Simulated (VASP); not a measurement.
# Gap, carriers and strain in PbO, part 7 of 11

Wanted: where the band edges of PbO lie, how heavy the carriers are and how strain moves the gap. The start is a cell from a database of measured crystal structures.

VASP 6.6.1, plane waves and PAW; the level of theory is named at each step.

So far, least gap on mesh and path (eV): step 3 (bands on a dense mesh, LDA) 1.24; step 5 (bands with spin-orbit coupling, LDA, spin-orbit coupling) 1.22; step 8 (bands on the mesh of the strain series, LDA) 1.24; step 10 (bands of the strained cell, strain hydrostatic -0.5 %, LDA) 1.16.

The database entry behind the starting cell differs from later determinations by our own check (an axis about 0.4 % long against later determinations), so it need not match the best structure at ambient conditions.

**12. Bands of the strained cell, strain hydrostatic 0.5 %**

Level of this step: LDA; plane waves and PAW (Pb_d, O) (VASP).

The input, INCAR:

```
SYSTEM = PbO
PREC = Accurate
ENCUT = 520
EDIFF = 1E-06
NELM = 100
ISMEAR = 0
SIGMA = 0.02
LREAL = .FALSE.
ALGO = Normal
GGA = CA
NBANDS = 34
LORBIT = 11
LWAVE = .FALSE.
LCHARG = .FALSE.
KPAR = 4
ISIF = 2
```

The input, POSCAR:

```
PbO
1.0
    4.0099500000      0.0000000000      0.0000000000
    0.0000000000      4.0099500000      0.0000000000
    0.0000000000      0.0000000000      5.0350500000
Pb O
2 2
Direct
    0.0000000000      0.5000000000      0.2308138768
    0.5000000000      0.0000000000      0.7691861232
    0.0000000000      0.0000000000      0.0000000000
    0.5000000000      0.5000000000      0.0000000000
```

The input, KPOINTS:

```
Automatic mesh
0
Gamma
8 8 6
0 0 0
```

The input, KPOINTS_OPT:

```
Line mode
16
Line-mode
Reciprocal
  0.00000000   0.00000000   0.00000000 GAMMA
  0.00000000   0.50000000   0.00000000 X

  0.00000000   0.50000000   0.00000000 X
  0.50000000   0.50000000   0.00000000 M

  0.50000000   0.50000000   0.00000000 M
  0.00000000   0.00000000   0.00000000 GAMMA

  0.00000000   0.00000000   0.00000000 GAMMA
  0.00000000   0.00000000   0.50000000 Z

  0.00000000   0.00000000   0.50000000 Z
  0.00000000   0.50000000   0.50000000 R

  0.00000000   0.50000000   0.50000000 R
  0.50000000   0.50000000   0.50000000 A

  0.50000000   0.50000000   0.50000000 A
  0.00000000   0.00000000   0.50000000 Z

  0.00000000   0.50000000   0.00000000 X
  0.00000000   0.50000000   0.50000000 R

  0.50000000   0.50000000   0.00000000 M
  0.50000000   0.50000000   0.50000000 A
```

The projector-augmented-wave data sets are Pb_d and O (LDA family, release 64).

Command:

```console
> mpirun -np 4 vasp_std
```

The log of the run:

```text
[... set-up lines as in an earlier step ...]
 entering main loop
       N       E                     dE             d eps       ncg     rms          rms(c)
DAV:   1     0.464049335410E+03    0.46405E+03   -0.18770E+04  4080   0.139E+03
DAV:   2     0.299682713032E+02   -0.43408E+03   -0.40485E+03  4192   0.391E+02
DAV:   3    -0.262210908324E+02   -0.56189E+02   -0.54504E+02  4838   0.155E+02
DAV:   4    -0.287431071910E+02   -0.25220E+01   -0.25131E+01  4950   0.341E+01
[...]
DAV:  12    -0.243755805567E+02    0.28412E-04   -0.14396E-04  6252   0.905E-02    0.192E-02
DAV:  13    -0.243755772984E+02    0.32583E-05   -0.36420E-05  4788   0.317E-02    0.377E-03
DAV:  14    -0.243755771845E+02    0.11386E-06   -0.13733E-06  3448   0.889E-03
   1 F= -.24375577E+02 E0= -.24375577E+02  d E =-.757232E-26
 Start KPOINTS_OPT (optional k-point list driver)
k-point batch [1-60\144]
       N       E                     dE             ncg
DAV:   1     0.132420348406E+05   -0.27807E+05     4088
DAV:   2    -0.119329216731E+05   -0.25175E+05     4146
DAV:   3    -0.151861480056E+05   -0.32532E+04     4814
DAV:   4    -0.153424896599E+05   -0.15634E+03     4958
DAV:   5    -0.153478208900E+05   -0.53312E+01     5624
DAV:   6    -0.153480176142E+05   -0.19672E+00     5418
DAV:   7    -0.153480255775E+05   -0.79633E-02     5926
DAV:   8    -0.153480256498E+05   -0.72322E-04     4942
DAV:   9    -0.153480256506E+05   -0.81092E-06     3464
[...]
k-point batch [121-144\144]
       N       E                     dE             ncg
DAV:   1     0.471617503054E+05   -0.27496E+05     1632
DAV:   2     0.372699924654E+05   -0.98918E+04     1672
DAV:   3     0.360337530614E+05   -0.12362E+04     2006
DAV:   4     0.359792127761E+05   -0.54540E+02     1936
DAV:   5     0.359772974020E+05   -0.19154E+01     2256
DAV:   6     0.359772288101E+05   -0.68592E-01     2112
DAV:   7     0.359772258484E+05   -0.29618E-02     2324
DAV:   8     0.359772258332E+05   -0.15168E-04     1916
DAV:   9     0.359772258329E+05   -0.27047E-06     1380
```

Elapsed: 2.1 min, on 4 MPI ranks of AMD EPYC 7R43, shared host; peak memory 1.2 GiB.

From OUTCAR (step 12):

```text
  Total       -1.3544459     -1.3544459     -0.5697881      0.0000000      0.0000000      0.0000000
  in kB      -26.8034401    -26.8034401    -11.2756681      0.0000000      0.0000000      0.0000000
  external PRESSURE =     -21.6275161 kB  Pullay stress =       0.0000000 kB

 POSITION                                       TOTAL-FORCE (eV/Angst)
 -----------------------------------------------------------------------------------
      0.00000      2.00497      1.16216        -0.000000      0.000000      0.000344
      2.00497      0.00000      3.87289         0.000000      0.000000     -0.000344
      0.00000      0.00000      0.00000         0.000000     -0.000000      0.000000
      2.00497      2.00497      0.00000         0.000000      0.000000      0.000000
 -----------------------------------------------------------------------------------
    total drift:                                0.000000      0.000000     -0.000000

  FREE ENERGIE OF THE ION-ELECTRON SYSTEM (eV)
  ---------------------------------------------------
  free  energy   TOTEN  =       -24.3755771845 eV

  energy  without entropy=      -24.3755771845  energy(sigma->0) =      -24.37557718

[... 2 parts as in an earlier step ...]

[... 1 further part left out ...]
[key lines of the parts left out:]
E-fermi :   4.7425
```

The run ends at a pressure of -2.16 GPa, with forces up to 3.4e-4 eV/Å.

**13. Strained cell, atoms relaxed, strain along x -0.5 %**

INCAR: that of step 12 with these lines changed.

```diff
@@ -10,3 +10,3 @@
 GGA = CA
-NBANDS = 34
+NBANDS = 26
 LORBIT = 11
@@ -15,2 +15,5 @@
 KPAR = 4
+IBRION = 2
+NSW = 30
 ISIF = 2
+EDIFFG = -0.003
```

The input, POSCAR:

```
PbO
1.0
    3.9700500000      0.0000000000      0.0000000000
    0.0000000000      3.9900000000      0.0000000000
    0.0000000000      0.0000000000      5.0100000000
Pb O
2 2
Direct
    0.0000000000      0.5000000000      0.2333557641
    0.5000000000      0.0000000000      0.7666442359
    0.0000000000      0.0000000000      0.0000000000
    0.5000000000      0.5000000000      0.0000000000
```

KPOINTS is that of step 12.

Command:

```console
> mpirun -np 4 vasp_std
```

The log of the run:

```text
[... set-up lines as in an earlier step ...]
 entering main loop
       N       E                     dE             d eps       ncg     rms          rms(c)
DAV:   1     0.457417878376E+03    0.45742E+03   -0.19950E+04  5200   0.183E+03
DAV:   2     0.321062310430E+02   -0.42531E+03   -0.41346E+03  5364   0.467E+02
DAV:   3    -0.262704502402E+02   -0.58377E+02   -0.56965E+02  6926   0.188E+02
DAV:   4    -0.287456533684E+02   -0.24752E+01   -0.24644E+01  6220   0.403E+01
[...]
DAV:  12    -0.243925882444E+02    0.39338E-04   -0.22547E-04  7458   0.144E-01    0.409E-02
DAV:  13    -0.243925692802E+02    0.18964E-04   -0.11139E-04  8336   0.861E-02    0.582E-03
DAV:  14    -0.243925692049E+02    0.75261E-07   -0.74413E-06  6788   0.335E-02
   1 F= -.24392569E+02 E0= -.24392569E+02  d E =-.243926E+02
[... from here on, the cycles between the ionic steps are left out ...]
   2 F= -.24392894E+02 E0= -.24392894E+02  d E =-.324464E-03
   3 F= -.24392929E+02 E0= -.24392929E+02  d E =-.359661E-03
   4 F= -.24392929E+02 E0= -.24392929E+02  d E =-.359973E-03
   5 F= -.24392969E+02 E0= -.24392969E+02  d E =-.400872E-04
   6 F= -.24392987E+02 E0= -.24392987E+02  d E =-.578649E-04
[...]
reached required accuracy - stopping structural energy minimisation
```

Elapsed: 2.7 min, on 4 MPI ranks; peak memory 1.1 GiB.

From OUTCAR (step 13):

```text
  Total       -0.8171112     -0.8335720     -0.4366957      0.0000000      0.0000000      0.0000000
  in kB      -16.4962469    -16.8285660     -8.8162307      0.0000000      0.0000000      0.0000000
  external PRESSURE =     -14.0470145 kB  Pullay stress =       0.0000000 kB

 POSITION                                       TOTAL-FORCE (eV/Angst)
 -----------------------------------------------------------------------------------
      0.00000      1.99500      1.17266         0.000000      0.000000      0.000568
      1.98503      0.00000      3.83734         0.000000      0.000000     -0.000568
      0.00000      0.00000      0.00533         0.000000      0.000000      0.000363
      1.98503      1.99500      5.00467         0.000000      0.000000     -0.000363
 -----------------------------------------------------------------------------------
    total drift:                                0.000000      0.000000     -0.000000

  FREE ENERGIE OF THE ION-ELECTRON SYSTEM (eV)
  ---------------------------------------------------
  free  energy   TOTEN  =       -24.3929870429 eV

  energy  without entropy=      -24.3929870429  energy(sigma->0) =      -24.39298704

[... 1 part as in an earlier step ...]

[... 3 further parts left out ...]
[key lines of the parts left out:]
E-fermi :   5.0030
```

The run keeps the 8 symmetry operations of its start, so it cannot find a distortion of lower symmetry.

The steps of the relaxation:

```tsv
step	energy less that of the first step (eV)	largest force (eV/Å)
1	0.0000	0.0609
2	-0.0003	0.0244
3	-0.0004	0.0195
4	-0.0004	0.0194
5	-0.0004	0.0109
6	-0.0004	0.0006
```

Final coordinates:

```xyz
4
Lattice="3.9701 0.0000 0.0000 0.0000 3.9900 0.0000 0.0000 0.0000 5.0100" Properties=species:S:1:pos:R:3 pbc="T T T"
Pb    0.0000    1.9950    1.1727
Pb    1.9850    0.0000    3.8373
O     0.0000    0.0000    0.0053
O     1.9850    1.9950   -0.0053
```

First to last step the energy falls by 0.000 eV; the largest move, 0.005 Å, is that of O4 and 1 other atom alike.

**14. Bands of the strained cell, strain along x -0.5 %**

INCAR: that of step 13 with these lines changed.

```diff
@@ -10,3 +10,3 @@
 GGA = CA
-NBANDS = 26
+NBANDS = 34
 LORBIT = 11
@@ -15,5 +15,2 @@
 KPAR = 4
-IBRION = 2
-NSW = 30
 ISIF = 2
-EDIFFG = -0.003
```

The input, POSCAR:

```
PbO
1.0
    3.9700500000      0.0000000000      0.0000000000
    0.0000000000      3.9900000000      0.0000000000
    0.0000000000      0.0000000000      5.0100000000
Pb O
2 2
Direct
    0.0000000000      0.5000000000      0.2340628959
    0.5000000000      0.0000000000      0.7659371041
    0.0000000000      0.0000000000      0.0010647704
    0.5000000000      0.5000000000      0.9989352296
```

KPOINTS is that of step 13.

The input, KPOINTS_OPT:

```
Line mode
16
Line-mode
Reciprocal
  0.00000000   0.00000000   0.00000000 GAMMA
  0.50000000   0.00000000   0.00000000 X

  0.50000000   0.00000000   0.00000000 X
  0.50000000   0.50000000   0.00000000 S

  0.50000000   0.50000000   0.00000000 S
  0.00000000   0.50000000   0.00000000 Y

  0.00000000   0.50000000   0.00000000 Y
  0.00000000   0.00000000   0.00000000 GAMMA

  0.00000000   0.00000000   0.00000000 GAMMA
  0.00000000   0.00000000   0.50000000 Z

  0.00000000   0.00000000   0.50000000 Z
  0.50000000   0.00000000   0.50000000 U

  0.50000000   0.00000000   0.50000000 U
  0.50000000   0.50000000   0.50000000 R

  0.50000000   0.50000000   0.50000000 R
  0.00000000   0.50000000   0.50000000 T

  0.00000000   0.50000000   0.50000000 T
  0.00000000   0.00000000   0.50000000 Z

  0.00000000   0.50000000   0.00000000 Y
  0.00000000   0.50000000   0.50000000 T

  0.50000000   0.00000000   0.50000000 U
  0.50000000   0.00000000   0.00000000 X

  0.50000000   0.50000000   0.00000000 S
  0.50000000   0.50000000   0.50000000 R
```

Command:

```console
> mpirun -np 4 vasp_std
```

The log of the run:

```text
[... set-up lines as in an earlier step ...]
 entering main loop
       N       E                     dE             d eps       ncg     rms          rms(c)
DAV:   1     0.465619836487E+03    0.46562E+03   -0.18716E+04  6802   0.140E+03
DAV:   2     0.303659059333E+02   -0.43525E+03   -0.40598E+03  7004   0.396E+02
DAV:   3    -0.262064615108E+02   -0.56572E+02   -0.54895E+02  8092   0.156E+02
DAV:   4    -0.287287839639E+02   -0.25223E+01   -0.25140E+01  8288   0.342E+01
[...]
DAV:  12    -0.243929911205E+02    0.28572E-04   -0.14748E-04 10284   0.905E-02    0.208E-02
DAV:  13    -0.243929871231E+02    0.39974E-05   -0.38635E-05  7842   0.325E-02    0.358E-03
DAV:  14    -0.243929870317E+02    0.91441E-07   -0.12892E-06  5364   0.917E-03
   1 F= -.24392987E+02 E0= -.24392987E+02  d E =-.593840E-12
 Start KPOINTS_OPT (optional k-point list driver)
k-point batch [1-100\192]
       N       E                     dE             ncg
DAV:   1     0.227747039930E+05   -0.57266E+05     6816
DAV:   2    -0.192751748536E+05   -0.42050E+05     6968
DAV:   3    -0.246359674082E+05   -0.53608E+04     8128
DAV:   4    -0.248872915344E+05   -0.25132E+03     8200
[...]
DAV:   8    -0.248962807855E+05   -0.66426E-04     8224
DAV:   9    -0.248962807868E+05   -0.13267E-05     5716
DAV:  10    -0.248962807872E+05   -0.36898E-06     4938
k-point batch [101-192\192]
       N       E                     dE             ncg
DAV:   1     0.299142109506E+05   -0.89158E+05     6256
DAV:   2    -0.857027745416E+04   -0.38484E+05     6376
DAV:   3    -0.134815400917E+05   -0.49113E+04     7626
DAV:   4    -0.137094146639E+05   -0.22787E+03     7448
[...]
DAV:   8    -0.137175148332E+05   -0.60456E-04     7420
DAV:   9    -0.137175148343E+05   -0.11365E-05     5360
DAV:  10    -0.137175148346E+05   -0.32922E-06     4148
```

It took 3.2 min on 4 MPI ranks; peak memory 1.6 GiB; 13 min of CPU time.

From OUTCAR (step 14):

```text
  Total       -0.8157573     -0.8318199     -0.4352827      0.0000000      0.0000000      0.0000000
  in kB      -16.4689142    -16.7931943     -8.7877027      0.0000000      0.0000000      0.0000000
  external PRESSURE =     -14.0166037 kB  Pullay stress =       0.0000000 kB

 POSITION                                       TOTAL-FORCE (eV/Angst)
 -----------------------------------------------------------------------------------
      0.00000      1.99500      1.17266         0.000000      0.000000      0.000786
      1.98503      0.00000      3.83734         0.000000      0.000000     -0.000786
      0.00000      0.00000      0.00533         0.000000      0.000000      0.000275
      1.98503      1.99500      5.00467         0.000000      0.000000     -0.000275
 -----------------------------------------------------------------------------------
    total drift:                                0.000000      0.000000      0.000000

  FREE ENERGIE OF THE ION-ELECTRON SYSTEM (eV)
  ---------------------------------------------------
  free  energy   TOTEN  =       -24.3929870317 eV

  energy  without entropy=      -24.3929870317  energy(sigma->0) =      -24.39298703

[... 1 part as in an earlier step ...]

[... 2 further parts left out ...]
[key lines of the parts left out:]
E-fermi :   4.9309
```

Within 0.02 Å the cell has space group P4/nmm; at a tight tolerance a small distortion makes it Pmmn.

**15. Strained cell, atoms relaxed, strain along x 0.5 %**

INCAR: that of step 14 with these lines changed.

```diff
@@ -10,3 +10,3 @@
 GGA = CA
-NBANDS = 34
+NBANDS = 26
 LORBIT = 11
@@ -15,2 +15,5 @@
 KPAR = 4
+IBRION = 2
+NSW = 30
 ISIF = 2
+EDIFFG = -0.003
```

The input, POSCAR:

```
PbO
1.0
    4.0099500000      0.0000000000      0.0000000000
    0.0000000000      3.9900000000      0.0000000000
    0.0000000000      0.0000000000      5.0100000000
Pb O
2 2
Direct
    0.0000000000      0.5000000000      0.2333557641
    0.5000000000      0.0000000000      0.7666442359
    0.0000000000      0.0000000000      0.0000000000
    0.5000000000      0.5000000000      0.0000000000
```

KPOINTS is that of step 14.

Command:

```console
> mpirun -np 4 vasp_std
```

The log of the run:

```text
[... set-up lines as in an earlier step ...]
 entering main loop
       N       E                     dE             d eps       ncg     rms          rms(c)
DAV:   1     0.455102281945E+03    0.45510E+03   -0.19974E+04  5200   0.182E+03
DAV:   2     0.334733808415E+02   -0.42163E+03   -0.40945E+03  5346   0.464E+02
DAV:   3    -0.262491541908E+02   -0.59723E+02   -0.58218E+02  6888   0.189E+02
DAV:   4    -0.287573919430E+02   -0.25082E+01   -0.24985E+01  6166   0.405E+01
[...]
DAV:  12    -0.243833631950E+02    0.47458E-04   -0.21715E-04  7622   0.151E-01    0.352E-02
DAV:  13    -0.243833497047E+02    0.13490E-04   -0.81722E-05  7052   0.687E-02    0.500E-03
DAV:  14    -0.243833495530E+02    0.15169E-06   -0.32313E-06  4746   0.253E-02
   1 F= -.24383350E+02 E0= -.24383350E+02  d E =-.243833E+02
[... from here on, the cycles between the ionic steps are left out ...]
   2 F= -.24383669E+02 E0= -.24383669E+02  d E =-.319080E-03
   3 F= -.24383718E+02 E0= -.24383718E+02  d E =-.368652E-03
   4 F= -.24383720E+02 E0= -.24383720E+02  d E =-.370111E-03
   5 F= -.24383719E+02 E0= -.24383719E+02  d E =-.369913E-03
   6 F= -.24383755E+02 E0= -.24383755E+02  d E =-.357989E-04
   7 F= -.24383771E+02 E0= -.24383771E+02  d E =-.516655E-04
[...]
reached required accuracy - stopping structural energy minimisation
```

It took 2.9 min on 4 MPI ranks; peak memory 1 GiB.

OUTCAR, selected parts (step 15):

```text
  Total       -1.1742975     -1.1545007     -0.5050930      0.0000000      0.0000000      0.0000000
  in kB      -23.4714080    -23.0757179    -10.0956054      0.0000000      0.0000000      0.0000000
  external PRESSURE =     -18.8809104 kB  Pullay stress =       0.0000000 kB

 POSITION                                       TOTAL-FORCE (eV/Angst)
 -----------------------------------------------------------------------------------
      0.00000      1.99500      1.16546         0.000000      0.000000     -0.002132
      2.00497      0.00000      3.84454         0.000000      0.000000      0.002132
      0.00000      0.00000      5.00477         0.000000      0.000000     -0.000797
      2.00497      1.99500      0.00523         0.000000      0.000000      0.000797
 -----------------------------------------------------------------------------------
    total drift:                                0.000000     -0.000000      0.000000

  FREE ENERGIE OF THE ION-ELECTRON SYSTEM (eV)
  ---------------------------------------------------
  free  energy   TOTEN  =       -24.3837711312 eV

  energy  without entropy=      -24.3837711312  energy(sigma->0) =      -24.38377113

[... 2 parts as in an earlier step ...]

[... 2 further parts left out ...]
[key lines of the parts left out:]
E-fermi :   4.8731
```

Relaxation path:

```tsv
step	energy less that of the first step (eV)	largest force (eV/Å)
1	0.0000	0.0579
2	-0.0003	0.0242
3	-0.0004	0.0211
4	-0.0004	0.0179
5	-0.0004	0.0187
6	-0.0004	0.0108
7	-0.0004	0.0021
```

The relaxed structure:

```xyz
4
Lattice="4.0099 0.0000 0.0000 0.0000 3.9900 0.0000 0.0000 0.0000 5.0100" Properties=species:S:1:pos:R:3 pbc="T T T"
Pb    0.0000    1.9950    1.1655
Pb    2.0050    0.0000    3.8445
O     0.0000    0.0000   -0.0052
O     2.0050    1.9950    0.0052
```

First to last step the energy falls by 0.000 eV; the largest move, 0.005 Å, is that of O3 and 1 other atom alike.

(Part 7 of 11 ends here.)

[Lines on the potential files, build, host, timing and source positions are cut from VASP's logs without a mark.]

[Logs are printed without paths, hosts, clocks, repeated set-up lines and the standing remarks that a program may print on its own settings, such as how far it seeks lower states.]

[Hosts, paths, dates, database ids (printed as entryN), source tags and the programs' standing remarks are cut or masked in the printed files.]

[In band tables of VASP the shares of atoms and orbitals are scaled to a sum of 1 inside the atoms' spheres.]
